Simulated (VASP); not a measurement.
# NaLi3 (P1) in VASP: notebook, part 2 of 2

VASP 6.6.1.

## (4) Single point, PBEsol

Contents of INCAR:

```
PREC = Accurate
ENCUT = 520
EDIFF = 1E-7
ISMEAR = -1
SIGMA = 0.05
LREAL = F
LASPH = T
NELM = 100
ALGO = Normal
ISIF = 2
LWAVE = F
LCHARG = F
GGA = PS
NBANDS = 16
```

Contents of KPOINTS:

```
regular mesh
0
Gamma
  4 4 5
```

Contents of POSCAR:

```
NaLi3
1.0
   -2.4490600000      2.3832800000      4.5372900000
    2.3154400000     -2.4123400000      4.4852000000
    2.4425000000      2.4057900000     -4.5517700000
Na Li
1 3
Direct
    0.0080407577      0.0261911475      0.0140674205
    0.7716600000      0.2490500000      0.5212300000
    0.2498400000      0.7144700000      0.4580000000
    0.4963700000      0.4937100000      0.9888300000
```

Potentials or basis: VASP PAW PBE potentials, release 64 (Na_pv, Li_sv).

Run with:

```sh
$ cat potpaw_PBE.64/Na_pv/POTCAR potpaw_PBE.64/Li_sv/POTCAR > POTCAR
$ mpirun -np 1 vasp_std > vasp.out
```

OUTCAR:

```text
PREC = Accurate
   ENCUT = 520
   EDIFF = 1E-7
   ISMEAR = -1
   LREAL = F
   LASPH = T
   NELM = 100
   ISIF = 2
   GGA = PS

 ion  position               nearest neighbor table
   1  0.008  0.026  0.014-
   2  0.772  0.249  0.521-
   3  0.250  0.714  0.458-
   4  0.496  0.494  0.989-

  LATTYP: Found a triclinic cell.
 ALAT       =     5.5944316699
 B/A-ratio  =     0.8560469885
 C/A-ratio  =     0.8505618565
 COS(alpha) =     0.0027038463
 COS(beta)  =     0.4032195140
 COS(gamma) =     0.4341923633

  Lattice vectors:

 A1 = (   2.3154400000,  -2.4123400000,   4.4852000000)
 A2 = (   0.0065600000,  -4.7890700000,   0.0144800000)
 A3 = (   4.7579400000,  -0.0065500000,  -0.0665700000)

Analysis of symmetry for initial positions (statically):
=====================================================================
 Subroutine PRICEL returns:
 Original cell was already a primitive cell.

 Routine SETGRP: Setting up the symmetry group for a
 triclinic supercell.

 Subroutine GETGRP returns: Found  1 space group operations
 (whereof  1 operations were pure point group operations)
 out of a pool of  2 trial point group operations.

The static configuration has the point symmetry C_1 .

Analysis of symmetry for dynamics (positions and initial velocities):
=====================================================================
 Subroutine PRICEL returns:
 Original cell was already a primitive cell.

 Routine SETGRP: Setting up the symmetry group for a
 triclinic supercell.

 Subroutine GETGRP returns: Found  1 space group operations
 (whereof  1 operations were pure point group operations)
 out of a pool of  2 trial point group operations.

The dynamic configuration has the point symmetry C_1 .
[... 112 lines left out ...]
   TEBEG  =    0.0;   TEEND  =   0.0 temperature during run
   PSTRESS=    0.0 pullay stress
   NELECT =      16.0000    total number of electrons
   NUPDOWN=      -1.0000    fix difference up-down
   EMIN   =  10.00;   EMAX   =-10.00  energy-range for DOS
   EFERMI =   0.00;   METHOD = LEGACY
   ISMEAR =    -1;   SIGMA  =   0.05  broadening in eV -4-tet -1-fermi 0-gaus
   EFERMI_NEDOS =   21; number of points for ismear=-14 and -15
   IALGO  =     38    algorithm
   IMIX   =      4    mixing-type and parameters
     AMIX     =   0.40;   BMIX     =  1.00
     AMIX_MAG =   1.60;   BMIX_MAG =  1.00
  volume/ion in A,a.u.               =      25.69       173.38
  Fermi-wavevector in a.u.,A,eV,Ry     =   0.880693  1.664268 10.552943  0.775619
  Thomas-Fermi vector in A             =   2.001087
   LORBIT       =      0    0 simple, 1 ext, 2 COOP (PROOUT), +10 PAW based schemes
   GGA     = PS    functional components
   LHFCALC =     F    Hartree Fock is set to
   AEXX    =    0.0000 exact exchange contribution
   IVDW    =     0    specifies the selected vdW correction
   LEPSILON=     F    determine dielectric tensor
   LRPA    =     F    only Hartree local field effects (RPA)
 non-spin polarized calculation
  energy-cutoff  :      520.00
  volume of cell :      102.77
 maximum number of plane-waves:      2788
   NGX = 21   NGY = 21   NGZ = 21

 number of electron      16.0000002 magnetization

 Free energy of the ion-electron system (eV)
  ---------------------------------------------------
  ext. energy  EPLUGINS =         0.00000000
  ---------------------------------------------------
  free energy    TOTEN  =        -7.11873406 eV

  energy without entropy =       -7.10320365  energy(sigma->0) =       -7.11096885

 E-fermi :   0.3188     XC(G=0):  -6.7383

 val. band max:        0.3045813574   @ k =   0.2500   0.0000   0.4000
 cond. band min:       0.3332309919   @ k =  -0.0000   0.2500   0.4000
 fundamental gap:      0.0286496345
 Fermi energy:         0.3188310302

 k-point     1 :       0.0000    0.0000    0.0000
  band No.  band energies     occupation
      1     -46.0334      2.00000
      2     -46.0212      2.00000
      3     -45.9688      2.00000
      4     -23.8723      2.00000
      5     -23.8653      2.00000
      6     -23.8608      2.00000
[... 433 lines left out ...]
      3     -45.9689      2.00000
      4     -23.8723      2.00000
      5     -23.8665      2.00000
      6     -23.8608      2.00000
[... 8 lines left out ...]
     15       6.8095      0.00000
     16       6.9424      0.00000

 [... further k-points ...]
[... 5 lines left out ...]
  --------------------------------------------------------------------------------------
  -------------------------------------------------------------------------------------
  Total       -0.3791647     -0.3381647     -0.3767372      0.0078445      0.0113182      0.3712452
  in kB       -5.9110818     -5.2719027     -5.8732377      0.1222935      0.1764474      5.7876199
  external PRESSURE =      -5.6854074 kB  Pullay stress =       0.0000000 kB

 VOLUME and BASIS-vectors are now :
 -----------------------------------------------------------------------------
  energy-cutoff  :      520.00
  volume of cell :      102.77
      direct lattice vectors                 reciprocal lattice vectors
    -2.449060000  2.383280000  4.537290000     0.001848451  0.209148573  0.111535158
     2.315440000 -2.412340000  4.485200000     0.211770494  0.000634682  0.113972442
     2.442500000  2.405790000 -4.551770000     0.210515904  0.209108633  0.003791174

 POSITION                                       TOTAL-FORCE (eV/Angst)
 -----------------------------------------------------------------------------------
      0.07531     -0.01018      0.08992        -0.204099      0.040491     -0.142973
     -0.04008      2.49226      2.24577        -0.061870     -0.128382      0.055888
      2.16110     -0.02625      2.25343         0.241028      0.042616      0.078602
      2.34273      2.37091     -0.03436         0.024942      0.045275      0.008482
 -----------------------------------------------------------------------------------
    total drift:                                0.000124      0.000417      0.000562

  FREE ENERGIE OF THE ION-ELECTRON SYSTEM (eV)
  ---------------------------------------------------
  free  energy   TOTEN  =        -7.1187340572 eV

  energy  without entropy=       -7.1032036458  energy(sigma->0) =       -7.11096885
```

It took 80 s on 1 thread of Intel Xeon 8259CL, shared host; peak memory 0.27 GiB.

What came out:

```yaml
Free_energy: -7.1187 eV
Largest_force: 0.257 eV/Å
Band_gap_on_the_k_mesh: zero (bands 8 and 9 overlap by 2.83 eV)
```

Forces on the atoms (eV/Å):
```
Na  -0.204  0.040 -0.143
Li  -0.062 -0.128  0.056
Li   0.241  0.043  0.079
Li   0.025  0.045  0.008
```

Caveat: the k points lie up to 0.36 Å⁻¹ apart, too coarse for converged energies and pressures of a metal; the cutoff is under 1.25 times the usual one of these potentials, so pressure, stress and relaxed cells hold a basis-set (Pulay) error; the PAW data sets were made with another functional, which shifts forces and pressure a little.

## (5) Overview

```tsv
cell	gap on the mesh (eV)	largest force (eV/Å)
as given, atomic positions A	none	0.26
as given, atomic positions B	none	0.26
as given, atomic positions C	none	0.26
```

Alike in all rows: task single point; level PBEsol; potentials or basis VASP PAW PBE potentials, release 64 (Na_pv, Li_sv); no spin polarisation; k mesh 4 × 4 × 5; cutoff (eV) 520; smearing fermi-dirac 0.05 eV.

Caveats: all runs use coarse meshes; the cutoff is under 1.25 times the usual one of these potentials, so pressure, stress and relaxed cells hold a basis-set (Pulay) error; the PAW data sets were made with another functional, which shifts forces and pressure a little.

Total energies depend on the potentials used, so only differences within one code and one set of settings carry meaning.

The gap in the log of VASP goes by the Fermi energy; the results here count the filled bands.